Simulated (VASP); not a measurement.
# A VASP study of Nickel (LDA): structure first, properties next, part 2 of 2

Aim: relax Nickel with LDA, compute its properties on that cell and hold them against experiment. Left out of this account: 1 further run (phonons: it ended without a result to show). The start is a cell from a database of measured crystal structures.

VASP 6.6.1; LDA, spin-polarised from a ferromagnetic start (one magnetic atom a cell); plane waves and PAW (Ni).

Still holding for the runs below: The cell holds one magnetic atom, so no antiferromagnetic order fits into it.

So far, moment of the cell, from the last line of the log (μB): step 2 (full relaxation (LDA)) 0.508; step 3 (second relaxation) 0.659; step 4 (single point with fields (LDA)) 0.658; step 5 (band structure (LDA)) 0.659. The relaxed cell has a = 3.423 Å (conventional setting).

## 6. Density of states (LDA) (continued)

The density of states has structure finer than the step of the table below, so its rows give means over 1 eV, whole bins alone (the curve runs from -12.0 to 7.94 eV). Peaks (eV: height): total down -3.7: 0.934, -1.7: 1.46, -0.9: 1.25, 0.1: 2.08; total up -4.1: 1.01, -2.3: 1.56, -1.3: 1.37, -0.5: 2.39; Ni d up -4.1: 0.842, -2.3: 1.45, -1.3: 1.31, -0.5: 2.34; Ni d down -3.7: 0.770, -1.7: 1.33, -0.9: 1.19, 0.1: 2.04; Ni p up -4.0: 0.0664, -3.7: 0.0668, -2.6: 0.0947, -2.1: 0.0688.

States under -12.0 eV and over 7.9 eV are left out. The density of states by energy, zero at the Fermi level; means over each step; 7 of 8 lines; values in states/eV/cell:

| energy (eV) | total down | total up | Ni d up | Ni d down | Ni p up | Ni p down | Ni s up |
| --- | --- | --- | --- | --- | --- | --- | --- |
| -11 | 0 | 0 | 0 | 0 | 0 | 0 | 0 |
| -10 | 1.6e-5 | 4.9e-5 | 0 | 0 | 0 | 0 | 3.9e-5 |
| -9 | 0.0197 | 0.0210 | 5.5e-5 | 1.8e-5 | 0.00107 | 0.00100 | 0.0156 |
| -8 | 0.0416 | 0.0429 | 0.00105 | 8.6e-4 | 0.00479 | 0.00461 | 0.0288 |
| -7 | 0.0628 | 0.0661 | 0.00527 | 0.00407 | 0.0107 | 0.0102 | 0.0379 |
| -6 | 0.0982 | 0.114 | 0.0259 | 0.0169 | 0.0200 | 0.0186 | 0.0495 |
| -5 | 0.275 | 0.416 | 0.257 | 0.138 | 0.0380 | 0.0338 | 0.0760 |
| -4 | 0.653 | 0.811 | 0.677 | 0.502 | 0.0531 | 0.0494 | 0.0252 |
| -3 | 0.778 | 1.01 | 0.881 | 0.665 | 0.0717 | 0.0614 | 0.00937 |
| -2 | 1.20 | 1.12 | 1.03 | 1.06 | 0.0493 | 0.0773 | 0.00877 |
| -1 | 1.02 | 1.32 | 1.27 | 0.958 | 0.0194 | 0.0304 | 0.00626 |
| 0 | 1.11 | 0.418 | 0.378 | 1.08 | 0.0203 | 0.0150 | 0.0101 |
| 1 | 0.170 | 0.145 | 0.0877 | 0.125 | 0.0337 | 0.0259 | 0.0127 |
| 2 | 0.144 | 0.130 | 0.0626 | 0.0823 | 0.0424 | 0.0382 | 0.0124 |
| 3 | 0.132 | 0.121 | 0.0481 | 0.0613 | 0.0493 | 0.0474 | 0.0104 |
| 4 | 0.111 | 0.104 | 0.0376 | 0.0452 | 0.0461 | 0.0456 | 0.00786 |
| 5 | 0.0881 | 0.0793 | 0.0269 | 0.0330 | 0.0379 | 0.0396 | 0.00500 |
| 6 | 0.0588 | 0.0506 | 0.0168 | 0.0206 | 0.0243 | 0.0281 | 0.00343 |
| 7 | 0.0917 | 0.125 | 0.0484 | 0.0372 | 0.0271 | 0.0194 | 0.0387 |

The finer mesh and the other smearing move the Fermi level by -0.02 eV from the 10×10×10 run, a small shift, which tests the Fermi level alone. Of the states within 0.3 eV of the Fermi level, the largest shares in the PAW spheres are Ni d 95 %. The rest lies in smaller channels or between the spheres.

## 7. Core-level energies (LDA)

ICORELEVEL = 1 prints the core eigenvalues in the potential of the ground state.

The input, INCAR:

```
SYSTEM = Ni
PREC = Accurate
ENCUT = 400
EDIFF = 1E-06
NELM = 100
ISMEAR = 1
SIGMA = 0.2
LREAL = .FALSE.
ALGO = Normal
GGA = CA
NBANDS = 11
ISPIN = 2
MAGMOM = 0.657
LMAXMIX = 4
LORBIT = 11
LWAVE = .FALSE.
LCHARG = .FALSE.
KPAR = 2
ICORELEVEL = 1
```

The input, POSCAR:

```
Ni
1.0
    0.0000000000      1.7113975412      1.7113975412
    1.7113975412      0.0000000000      1.7113975412
    1.7113975412      1.7113975412      0.0000000000
Ni
1
Direct
    0.0000000000      0.0000000000      0.0000000000
```

The input, KPOINTS:

```
Automatic mesh
0
Gamma
10 10 10
0 0 0
```

PAW data sets: Ni (LDA family, release 64).

Run with:

```sh
$ mpirun -np 2 vasp_std
```

It took 2.6 s on 2 MPI ranks of AMD EPYC 9R45, shared host; peak memory 0.17 GiB.

These are scalar-relativistic Kohn-Sham levels of the ground state, with no core hole, so they are not binding energies.

This step gave:

```
SCF cycles                                        : 13
bands                                             : 11
irreducible k-points                              : 47
free energy (TOTEN)                               : -6.577 eV
Fermi energy                                      : 10.26 eV
pressure                                          : -0.08968 GPa
moment of the cell, from the last line of the log : 0.6592 μB
```

Spin moment in the PAW sphere by atom:

| atom | spin moment in the PAW sphere (μB) |
| --- | --- |
| Ni1 | 0.658 |

Kohn-Sham core levels. Core levels, by row:

| atom | shell | level below the Fermi level (eV) |
| --- | --- | --- |
| Ni1 | 1s | 8164 |
| Ni1 | 2s | 970.2 |
| Ni1 | 2p | 835.5 |
| Ni1 | 3s | 102.3 |
| Ni1 | 3p | 63.25 |

## 8. Electric field gradients (LDA)

Field gradients probe how far the charge around each nucleus departs from cubic symmetry; LASPH keeps the non-spherical terms inside the spheres.

Edit INCAR of step 7 so:

```diff
@@ -3,3 +3,3 @@
 ENCUT = 400
-EDIFF = 1E-06
+EDIFF = 1E-07
 NELM = 100
@@ -18,2 +18,3 @@
 KPAR = 2
-ICORELEVEL = 1
+LEFG = .TRUE.
+LASPH = .TRUE.
```

POSCAR is that of step 7.

KPOINTS is that of step 7.

Run with:

```sh
$ mpirun -np 2 vasp_std
```

Elapsed: 3.2 s, on 2 MPI ranks; peak memory 0.17 GiB.

Numbers from this step:

```yaml
scf_cycles: 15
pressure: -0.04200 GPa
moment_of_the_cell_from_the_last_line_of_the_log: 0.6591 μB
```

Electric field gradients, by row:

| atom | Vxx (V/Å²) | Vyy (V/Å²) | Vzz (V/Å²) | asymmetry |
| --- | --- | --- | --- | --- |
| Ni1 | -0.001 | -0.001 | 0.002 | - |

All gradients vanish within the noise.

The run ends at a pressure of -0.04 GPa.

## 9. Summary of results

```
relaxed volume                            : 10.02 Å³/atom
relaxed conventional cell a, b, c         : 3.423, 3.423, 3.423 Å
space group after relaxing, within 0.02 Å : Fm-3m (No. 225)
moment of the cell (14×14×14 mesh)        : 0.552 μB
largest site moment (14×14×14 mesh)       : 0.553 μB on Ni1
band gap                                  : none, a metal
DOS at the Fermi level                    : 1.76 states/eV/cell
shallowest level of the frozen cores      : Ni1 3p, 63.3 eV deep
largest field gradient Vzz                : zero within the noise on all sites
```

What this shows: With LDA, Nickel relaxes to 10.02 Å³/atom in space group Fm-3m, comes out as a metal and keeps moments of up to 0.553 μB (14×14×14 mesh). Against the listed cell the volume lies -8.4 %. Band structure (LDA), spin up: Of the bands kept, 1 crosses the Fermi level on this path. Band structure (LDA), spin down: Of the bands kept, 4 cross the Fermi level on this path. The k-sampling is coarse for a metal, so the Fermi level, moments, pressures and the shape of the cell carry errors. Only the typed magnetic starts were tried, so the magnetic ground state may differ and with it the other results. No search among competing phases was made. All values are for a static lattice at zero temperature.

Calculation against experiment:

| quantity | measured | LDA |
| --- | --- | --- |
| lattice constant a (Å) | 3.524 | 3.423 (-2.9 %) |

Measured values from arxiv:2311.10326 (2023).

**Verdict.** The lattice constant a is off by -2.9 %: a clear miss. The grades are ours: good and fair within 0.7 and 1.5 % for the lattice constant a. Zero-point motion and thermal expansion (measured at up to 300 K) are not in the computed lattice constants.

[Lines on the potential files, build, host, timing and source positions are cut from VASP's logs without a mark.]

[Logs are printed without paths, hosts, clocks, repeated set-up lines and the standing remarks that a program may print on its own settings, such as how far it seeks lower states.]

[Hosts, paths, dates, database ids (printed as entryN), source tags and the programs' standing remarks are cut or masked in the printed files.]

[A measured line is paired with the nearest computed mode of its activity, which favours agreement.]

[In band tables of VASP the shares of atoms and orbitals are scaled to a sum of 1 inside the atoms' spheres.]
